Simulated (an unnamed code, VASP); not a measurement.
# AlAs: VASP beside the unnamed code

Wanted: the spread between two codes on one cell, functional and k mesh. The cell is taken from a series of runs on this material, whose earlier steps may have relaxed, scaled, displaced or heated it; both programs get it as it stands.

Main program and level: unnamed code; plane waves, with VASP 6.6.1 beside it; PBE with D3(BJ) and BLYP with D3(BJ).

## Step 1: Set-up

It takes space group F-43m (No. 216, cubic). The conventional cell has a = 5.661 Å, b = 5.661 Å, c = 5.661 Å, α = 90.00°, β = 90.00°, γ = 90.00°. Al has 4 As at 2.45 Å nearest. Nearest to As lie 4 Al at 2.45 Å. Farther neighbours are not listed.

Coordinates:

```cif
data_structure
_symmetry_space_group_name_H-M 'P 1'
_symmetry_Int_Tables_number 1
_cell_length_a 4.0028
_cell_length_b 4.0028
_cell_length_c 4.0028
_cell_angle_alpha 60.000
_cell_angle_beta 60.000
_cell_angle_gamma 60.000
_cell_volume 45.35
loop_
_atom_site_label
_atom_site_type_symbol
_atom_site_fract_x
_atom_site_fract_y
_atom_site_fract_z
_atom_site_occupancy
Al1 Al 0.00000 0.00000 0.00000 1
As2 As 0.25000 0.25000 0.25000 1
```

## Step 2: unnamed code: relaxation of cell and atoms, PBE with D3(BJ)

The unnamed code runs on its default PAW (the set named soft_2) files.

The relaxed volume is the usual yardstick between codes: in a stiff, nearly cubic crystal its relative difference is about their pressure difference at one cell divided by the bulk modulus.

Input file input.yaml:

```yaml
crystal:
  lattice:
    - [0.0, 2.8304, 2.8304]
    - [2.8304, 0.0, 2.8304]
    - [2.8304, 2.8304, 0.0]
  atoms:
    - { symbol: Al, position: [0.0, 0.0, 0.0] }
    - { symbol: As, position: [0.25, 0.25, 0.25] }
kpoints:
  mp_grid: { grid: [8, 8, 8] }
hamiltonian:
  xc: pbe
  dispersion: d3bj
scf:
  occupations: { method: gaussian, width: 0.02 }
output:
  forces: true
  stress: true
  eigenvalues: true
relax:
  adjacent_minimum: "off"
  f_tol: 0.005
  max_steps: 60
  cell: { stress_tol: 0.03 }
```

Command:

```console
> dft run input.yaml --threads 4 --pin off --max-ram 8192MiB --backend cpu --events-out ev --progress --plain --runs-dir out
```

Numbers of over 12 decimals in the logs are rounded to 6 here.

The program printed:

```text
Engine: dft, aarch64-unknown-linux-gnu
Pseudopotentials: kind: paw
Pseudopotential: Al, paw, valence charge 3, recommended cutoff 420 eV (normal), Al.paw
Pseudopotential: As, paw, valence charge 15, recommended cutoff 420 eV (normal), As.paw
Functional definition: PBE
  parameter kappa = 0.804
  parameter beta = 0.066725
  exchange = pbe_x(kappa = kappa, mu = beta*pi^2/3)
  correlation = pbe_c(beta = beta)
Crystal: 2 atoms, lattice volume = 45.350 Å³
Basis set: ecut = 420 eV, 893 PW (Γ), exchange–correlation on 54×54×54 points (8 copies of the dense FFT grid, shifted against one another)
Bands: 13, of which v1, the nominal top of the filled ones, is band 9 counted from 1 (8 counted from 0)
Symmetry: 24 space group operations
Space group: F-43m (ITA 216), of the structure as read, at distance tolerance 3.6e-5 Å
k-points: 29 of 512 (time reversal used)
Non-local potential: Al, projectors of the file, l = 0: 2, l = 1: 2, l = 2: 1
Non-local potential: As, projectors of the file, l = 0: 2, l = 1: 2, l = 2: 3, l = 3: 1
PAW form: soft (Blöchl's): semilocal exchange-correlation on the pseudo side does not see the compensation charge
PAW one-centre angular grid: Al, 110 points (default); XC on 64 Gauss nodes
PAW one-centre angular grid: As, 590 points (default); XC on 64 Gauss nodes
Initial density: superposition of atomic densities (neutral atoms: chi_scale 0, normalization atom), corrected by the library's trained network
Initial wavefunctions: pseudopotential atomic-orbital guess
Functional: x = pbe(κ = 0.804, μ = 0.219515), c = pbe(β = 0.066725)
SCF iter   1: F=—  HF=-5395.236817 eV  |F-HF|=—  |Δ(HF+E_count)|=         —  Δρ=1.65e-3  dr2=2.26e-3  ethr=1.77e-3  ⟨swp⟩=6.0  Hψ=2352  notcnv=0
preconditioner: auto → none  [insulator: Δε(μ)=1.420 eV  Ē_g=9.908 eV  σ=0.020 eV  W_gap=1.00  n_scr=14 (ndim 8)  ℏωp=15.6 eV  f_vac=0.006  D(μ)=0.00/eV (n_scr^D=0)  ε∞_Penn≈3.5]
SCF iter   2: F=—  HF=-5395.236084 eV  |F-HF|=—  |Δ(HF+E_count)|=   7.33e-4  Δρ=4.89e-4  dr2=1.04e-4  ethr=1.26e-5  ⟨swp⟩=2.1  Hψ=803  notcnv=0
SCF iter   3: F=—  HF=-5395.236126 eV  |F-HF|=—  |Δ(HF+E_count)|=   4.17e-5  Δρ=1.97e-4  dr2=1.22e-5  ethr=5.80e-7  ⟨swp⟩=2.0  Hψ=462  notcnv=0
SCF iter   4: F=—  HF=-5395.236094 eV  |F-HF|=—  |Δ(HF+E_count)|=   3.16e-5  Δρ=2.08e-5  dr2=1.01e-7  ethr=6.76e-8  ⟨swp⟩=2.0  Hψ=490  notcnv=0
iter 5 did not close the SCF: its close was put off for the readings that it lacked (scf_convergence_deferred on its scf_iter line)
SCF iter   5: F=-5395.236094 eV  HF=-5395.236094 eV  |F-HF|=4.59e-8  |Δ(HF+E_count)|=   1.62e-7  Δρ=4.65e-6  dr2=1.20e-8  ethr=5.59e-10  ⟨swp⟩=2.0  Hψ=638  notcnv=0
SCF iter   6: F=-5395.236094 eV  HF=-5395.236094 eV  |F-HF|=7.23e-10  |Δ(HF+E_count)|=   1.98e-8  Δρ=1.23e-6  dr2=3.55e-10  ethr=6.69e-11  ⟨swp⟩=2.0  Hψ=1245  notcnv=0
SCF 1 converged in 6 iterations: F = -5395.236094 eV  dr2 = 3.55e-10
  greatest PAW one-centre occupation: 0.999 electrons in one spin orbital (limit 2), on the As atom at site 1 (counted from 0), in its partial waves of l = 2
relax step   1: F+E_penalty+E_count = -5395.23609420 eV  Δ(F+E_penalty+E_count) = +0.000e0 eV  max|allowed force component| = 1.081e-16 eV/Å  Δτ_max = 0.0000 Å  P = +0.152 GPa  Ω = 45.350 Å³  (6 SCF iters, dr2 threshold 1.00e-7 eV, accepted)
[...]
relax step   2: F+E_penalty+E_count = -5395.23612271 eV  Δ(F+E_penalty+E_count) = -2.851e-5 eV  max|allowed force component| = 2.515e-17 eV/Å  Δτ_max = 0.0000 Å  P = +0.019 GPa  Ω = 45.431 Å³  energy of the carried Pulay correction = -1.494e-5 eV  (3 SCF iters, dr2 threshold 5.75e-8 eV, accepted)
[...]
relax step   3: F+E_penalty+E_count = -5395.23614005 eV  Δ(F+E_penalty+E_count) = -1.734e-5 eV  max|allowed force component| = 1.919e-17 eV/Å  Δτ_max = 0.0000 Å  P = +0.019 GPa  Ω = 45.431 Å³  stress off target by 1.94e-2 GPa  SCF on the basis re-selected at this cell (its energy is not comparable with the rows above)  (6 SCF iters)
basis re-selected at this cell: Δ(F+E_penalty+E_count) = -1.734e-5 eV, ΔP = +0.000 GPa vs the last step (what re-selecting the basis moved, of the pressure what is left beyond the Pulay correction that the steps carried, after the strain that the cell walked since its last selection, with what the two solves' SCF thresholds leave and, on support functions, any second-order correction that the steps lacked; it is no m [...]
SCF converged after 6 iterations
Free energy (F): -5395.236140 eV
Harris-Foulkes:  -5395.236140 eV  (|F-HF|=9.09e-13)
Internal energy: -5395.236140 eV  (E = F + TS)
E sigma→0 (E₀):  -5395.236140 eV
Fermi energy:    7.071294 eV
--- Per-component energies (eV) ---
  E_band       = -266.632303
  E_kinetic    = 126.760685
  E_local      = -2114.990028  (includes V_loc(G=0)·N_el)
  E_nonlocal   = -659.944542
  E_hartree    = 1131.193464
  E_xc         = -119.089820
  E_vxc        = -108.428229  (∫ρ·V_xc dr)
  E_paw        = -2303.070692  (= ΣΔE_a)
  E_vpaw       = 227.582875  (= ΣTr[D̂ρ^β])
  E_aug_tail   = 0.000006  (compensation charges beyond the density's cutoff)
  E_ewald      = -1455.461947
  E_disp       = -0.633268  (pairwise vdW)
  E_smearing   = -0.000000  (= −TS)
  E_closure    = -0.000000  (closes the sum)
  Σ components = -5395.236140   (vs F -5395.236140, Δ=0.00e0)
--- Forces (eV/Å), atoms counted from 1 ---
  atom   1  Al    -0.00000000    -0.00000000    -0.00000000
  atom   2  As    -0.00000000     0.00000000     0.00000000
  max |Σ_I F_I| component: 3.56e-17 eV/Å
--- Stress (GPa, compression-positive) ---
        0.019364       0.000000      -0.000000
       -0.000000       0.019364       0.000000
       -0.000000       0.000000       0.019364
  P = ⅓ Tr σ = 0.0194 GPa (0.194 kbar)
--- Band table (eV; the first three rows and the last of 29) ---
  k-point 0: bands = [... 5 lower, -5.5061, 6.3474, 6.3474, 6.3474, 8.3871, 10.6477, 10.6477, 10.6477]
  k-point 1: bands = [... 5 lower, -5.3538, 4.9241, 6.1875, 6.1875, 9.1366, 10.9285, 10.9285, 11.0477]
  k-point 2: bands = [... 5 lower, -4.9314, 2.9719, 5.8716, 5.8716, 8.9634, 11.2687, 11.2687, 12.7931]
  k-point 28: bands = [... 5 lower, -3.5168, 1.2760, 3.1855, 3.5399, 10.6757, 11.9887, 12.0565, 12.4120]
--- Relaxed structure (2 steps of the walk, 2 accepted, 1 SCFs on fresh bases) ---
  F+E_penalty+E_count = -5395.23614005 eV   max|allowed force component| = 1.919e-17 eV/Å   (the final SCF, on the basis selected at the relaxed cell)
  cell:  # Å, volume = 45.4314 Å³
    - [0, 2.832100, 2.832100]
    - [2.832100, 0, 2.832100]
    - [2.832100, 2.832100, 0]
  atoms:
    - { symbol: Al, position: [0, 0, 0] }
    - { symbol: As, position: [0.250000, 0.250000, 0.250000] }
```

Elapsed: 2.1 s, on 4 threads of Arm Neoverse V1, shared host; peak memory 0.33 GiB.

## Step 3: VASP: relaxation of cell and atoms, PBE with D3(BJ)

The same cell, functional, mesh and smearing now go to VASP, with its own data sets.

Lines of VASP's logs that name or quote its potential files are left out.

Input file INCAR:

```
SYSTEM = AlAs
PREC = Accurate
ENCUT = 500
EDIFF = 1E-07
NELM = 120
ISMEAR = 0
SIGMA = 0.02
LREAL = .FALSE.
ALGO = Normal
GGA = PE
IVDW = 12
NBANDS = 10
LORBIT = 11
LWAVE = .FALSE.
LCHARG = .FALSE.
ISIF = 3
IBRION = 2
NSW = 80
EDIFFG = -0.005
LASPH = .TRUE.
GGA_COMPAT = .FALSE.
NELMIN = 4
EFERMI = MIDGAP
```

Input file POSCAR:

```
AlAs
1.0
    0.0000000000      2.8304000000      2.8304000000
    2.8304000000      0.0000000000      2.8304000000
    2.8304000000      2.8304000000      0.0000000000
Al As
1 1
Direct
    0.0000000000      0.0000000000      0.0000000000
    0.2500000000      0.2500000000      0.2500000000
```

Input file KPOINTS:

```
Automatic mesh
0
Gamma
8 8 8
0 0 0
```

Potentials, in the order of the species: Al and As (PBE family, release 64).

Command:

```console
> mpirun -np 1 vasp_std
```

The program printed:

```text
[banner, memory and clock lines left out]
running    1 mpi-ranks, on    1 nodes
 distrk:  each k-point on    1 cores,    1 groups
 distr:  one band on    1 cores,    1 groups

 POSCAR found type information on POSCAR AlAs
 POSCAR found :  2 types and       2 ions
 LDA part: xc-table for (Slater+PW92), standard interpolation
 POSCAR, INCAR and KPOINTS ok, starting setup
 FFT: planning ... GRIDC
 FFT: planning ... GRID_SOFT
 FFT: planning ... GRID
 WAVECAR not read
 entering main loop
       N       E                     dE             d eps       ncg     rms          rms(c)
DAV:   1     0.130608636313E+02    0.13061E+02   -0.28718E+03   588   0.580E+02
DAV:   2    -0.870037892337E+01   -0.21761E+02   -0.20863E+02   726   0.872E+01
DAV:   3    -0.958912901625E+01   -0.88875E+00   -0.88748E+00   722   0.185E+01
DAV:   4    -0.959615035885E+01   -0.70213E-02   -0.70207E-02   708   0.192E+00
DAV:   5    -0.959626292386E+01   -0.11257E-03   -0.11256E-03   692   0.232E-01    0.322E+00
DAV:   6    -0.940612020233E+01    0.19014E+00   -0.34721E-01   628   0.230E+00    0.187E+00
DAV:   7    -0.937254875968E+01    0.33571E-01   -0.17258E-01   680   0.176E+00    0.679E-01
DAV:   8    -0.937311103370E+01   -0.56227E-03   -0.11339E-02   622   0.539E-01    0.106E-01
DAV:   9    -0.937324342685E+01   -0.13239E-03   -0.38506E-04   696   0.124E-01    0.624E-02
DAV:  10    -0.937337370831E+01   -0.13028E-03   -0.19322E-04   652   0.802E-02    0.849E-03
DAV:  11    -0.937337511086E+01   -0.14025E-05   -0.22283E-05   692   0.201E-02    0.706E-03
DAV:  12    -0.937337502378E+01    0.87079E-07   -0.14065E-06   654   0.698E-03    0.282E-03
DAV:  13    -0.937337507866E+01   -0.54886E-07   -0.72149E-07   632   0.376E-03
   1 F= -.10007727E+02 E0= -.10007727E+02  d E =-.100077E+02
 curvature:   0.00 expect dE= 0.000E+00 dE for cont linesearch  0.000E+00
 trial: gam= 0.00000 g(F)=  0.156E-47 g(S)=  0.642E-03 ort = 0.000E+00 (trialstep = 0.100E+01)
 search vector abs. value=  0.642E-03
 bond charge predicted
       N       E                     dE             d eps       ncg     rms          rms(c)
DAV:   1    -0.937876095024E+01   -0.53859E-02   -0.13452E-02   634   0.544E-01    0.112E-01
DAV:   2    -0.937832510105E+01    0.43585E-03   -0.84092E-04   626   0.141E-01    0.548E-02
DAV:   3    -0.937821404902E+01    0.11105E-03   -0.39870E-04   634   0.846E-02    0.204E-02
DAV:   4    -0.937820687933E+01    0.71697E-05   -0.17548E-05   618   0.218E-02    0.114E-02
DAV:   5    -0.937820503201E+01    0.18473E-05   -0.20992E-06   676   0.747E-03    0.636E-03
DAV:   6    -0.937820502456E+01    0.74487E-08   -0.11810E-07   596   0.210E-03
   2 F= -.10007878E+02 E0= -.10007878E+02  d E =-.151338E-03
 trial-energy change:   -0.000151  1 .order   -0.000158   -0.000642    0.000326
 step:   0.6539(harm=  0.6634)  dis= 0.00000  next Energy=   -10.007935 (dE=-0.208E-03)
 bond charge predicted
       N       E                     dE             d eps       ncg     rms          rms(c)
DAV:   1    -0.937670985840E+01    0.14952E-02   -0.16015E-03   630   0.189E-01    0.391E-02
DAV:   2    -0.937665887882E+01    0.50980E-04   -0.10011E-04   628   0.485E-02    0.190E-02
DAV:   3    -0.937664734837E+01    0.11530E-04   -0.47869E-05   634   0.293E-02    0.722E-03
DAV:   4    -0.937664693902E+01    0.40935E-06   -0.21024E-06   612   0.755E-03    0.398E-03
DAV:   5    -0.937664700814E+01   -0.69116E-07   -0.24960E-07   596   0.258E-03
   3 F= -.10007934E+02 E0= -.10007934E+02  d E =-.207516E-03
 curvature:  -0.33 expect dE=-0.858E-07 dE for cont linesearch -0.858E-07
 trial: gam=-0.01968 g(F)=  0.929E-48 g(S)=  0.259E-06 ort = 0.129E-04 (trialstep = 0.931E+00)
 search vector abs. value=  0.204E-09
 reached required accuracy - stopping structural energy minimisation
```

Parts of OUTCAR (step 3):

```text
ion  position               nearest neighbor table
   1  0.000  0.000  0.000-   2 2.45   2 2.45   2 2.45   2 2.45
   2  0.250  0.250  0.250-   1 2.45   1 2.45   1 2.45   1 2.45

  LATTYP: Found a face centered cubic cell.
 ALAT       =     5.6608000000

 Subroutine GETGRP returns: Found 24 space group operations
 (whereof 24 operations were pure point group operations)

The static configuration has the point symmetry T_d .

 Found     29 irreducible k-points:

   k-points           NKPTS =     29   k-points in BZ     NKDIM =     29   number of bands    NBANDS=     10

   dimension x,y,z NGX =    30 NGY =   30 NGZ =   30
   dimension x,y,z NGXF=    60 NGYF=   60 NGZF=   60

   ENCUT  =  500.0 eV  36.75 Ry    6.06 a.u.   7.30  7.30  7.30*2*pi/ulx,y,z

   NELECT =       8.0000    total number of electrons

 k-points in reciprocal lattice and weights: Automatic mesh
   0.00000000  0.00000000  0.00000000       0.002
   0.12500000  0.00000000  0.00000000       0.016
   0.25000000  0.00000000  0.00000000       0.016
   0.37500000  0.00000000  0.00000000       0.016
   0.50000000  0.00000000  0.00000000       0.008
   0.12500000  0.12500000  0.00000000       0.012
   0.25000000  0.12500000  0.00000000       0.047
   0.37500000  0.12500000  0.00000000       0.047
   0.50000000  0.12500000  0.00000000       0.047
[...]
-0.37500000  0.50000000  0.12500000       0.023
  -0.25000000  0.50000000  0.25000000       0.012

 Edisp (eV)   -0.62967

 average (electrostatic) potential at core
       1 -76.2243       2 -49.6087

 E-fermi :   4.5729

 k-point     1 :       0.0000    0.0000    0.0000
  band No.  band energies     occupation
      1      -7.9882      2.00000
      2       3.8517      2.00000
      3       3.8517      2.00000
      4       3.8517      2.00000
      5       5.8775      0.00000
      6       8.1312      0.00000
      7       8.1312      0.00000
      8       8.1312      0.00000
      9      12.6987      0.00000
    ...

 k-point     2 :       0.1250    0.0000    0.0000
  band No.  band energies     occupation
      1      -7.8361      2.00000
      2       2.4263      2.00000
      3       3.6912      2.00000
      4       3.6912      2.00000
      5       6.6256      0.00000
      6       8.4123      0.00000
      7       8.4123      0.00000
      8       8.5343      0.00000
      9      12.2544      0.00000
    ...

 k-point     3 :       0.2500    0.0000    0.0000
  band No.  band energies     occupation
      1      -7.4142      2.00000
      2       0.4743      2.00000
      3       3.3744      2.00000
      4       3.3744      2.00000
      5       6.4511      0.00000
      6       8.7545      0.00000
      7       8.7545      0.00000
      8      10.2807      0.00000
      9      12.1508      0.00000
    ...

 Edisp (eV)   -0.63129

  Total       0.00189     0.00189     0.00189    -0.00000     0.00000    -0.00000
  in kB       0.06652     0.06652     0.06652    -0.00000     0.00000    -0.00000
  external pressure =        0.07 kB  Pullay stress =        0.00 kB

  energy-cutoff  :      500.00
  volume of cell :       45.55
      direct lattice vectors                 reciprocal lattice vectors
     0.000000000  2.834604560  2.834604560    -0.176391447  0.176391447  0.176391447
     2.834604560  0.000000000  2.834604560     0.176391447 -0.176391447  0.176391447
     2.834604560  2.834604560  0.000000000     0.176391447  0.176391447 -0.176391447

 POSITION                                       TOTAL-FORCE (eV/Angst)
 -----------------------------------------------------------------------------------
      0.00000      0.00000      0.00000        -0.000000     -0.000000     -0.000000
      1.41730      1.41730      1.41730         0.000000      0.000000      0.000000
 -----------------------------------------------------------------------------------
    total drift:                               -0.000000     -0.000000     -0.000000

  FREE ENERGIE OF THE ION-ELECTRON SYSTEM (eV)
  ---------------------------------------------------
  free  energy   TOTEN  =       -10.0079342182 eV

  energy  without entropy=      -10.0079342182  energy(sigma->0) =      -10.00793422

 reached required accuracy - stopping structural energy minimisation

 total charge
# of ion       s       p       d       tot
------------------------------------------
    1        0.404   0.368   0.000   0.773
    2        1.193   1.683   0.024   2.901
--------------------------------------------------
tot          1.597   2.052   0.024   3.673

[... 3 further parts left out ...]
```

CONTCAR:

```
AlAs
   1.00000000000000
     0.0000000000000000    2.8346045600218095    2.8346045600218095
     2.8346045600218095    0.0000000000000000    2.8346045600218095
     2.8346045600218095    2.8346045600218095    0.0000000000000000
  Al              As
     1     1
Direct
     0.0000000000000000    0.0000000000000000    0.0000000000000000
     0.2500000000000000    0.2500000000000000    0.2500000000000000
```

The run keeps the 24 symmetry operations of its start, so it cannot find a distortion of lower symmetry.

## Step 4: Differences

Known differences besides the potentials themselves: the data sets hold 18 valence electrons in the unnamed code (on its default PAW (the set named soft_2) files) and 8 in VASP; the cutoff is 420 eV in the unnamed code and 500 eV in VASP; the unnamed code adds a Pulay correction to the stress that steers its cell, VASP none. Total energies have different zeros and are not compared.

The two programs side by side:

```tsv
quantity	unnamed code	VASP	difference
volume (Å³)	45.43	45.55	-0.26 %
edge a after relaxation, in the typed setting (Å)	4.005	4.009	-0.09 %
```

(Part 1 of 2 ends here.)

[Lines on the potential files, build, host, timing and source positions are cut from VASP's logs without a mark.]

[Logs are printed without paths, hosts, clocks, repeated set-up lines and the standing remarks that a program may print on its own settings, such as how far it seeks lower states.]

[Hosts, paths, dates, database ids (printed as entryN), source tags and the programs' standing remarks are cut or masked in the printed files.]

[VASP runs that did not converge can be left out without a line of their own.]
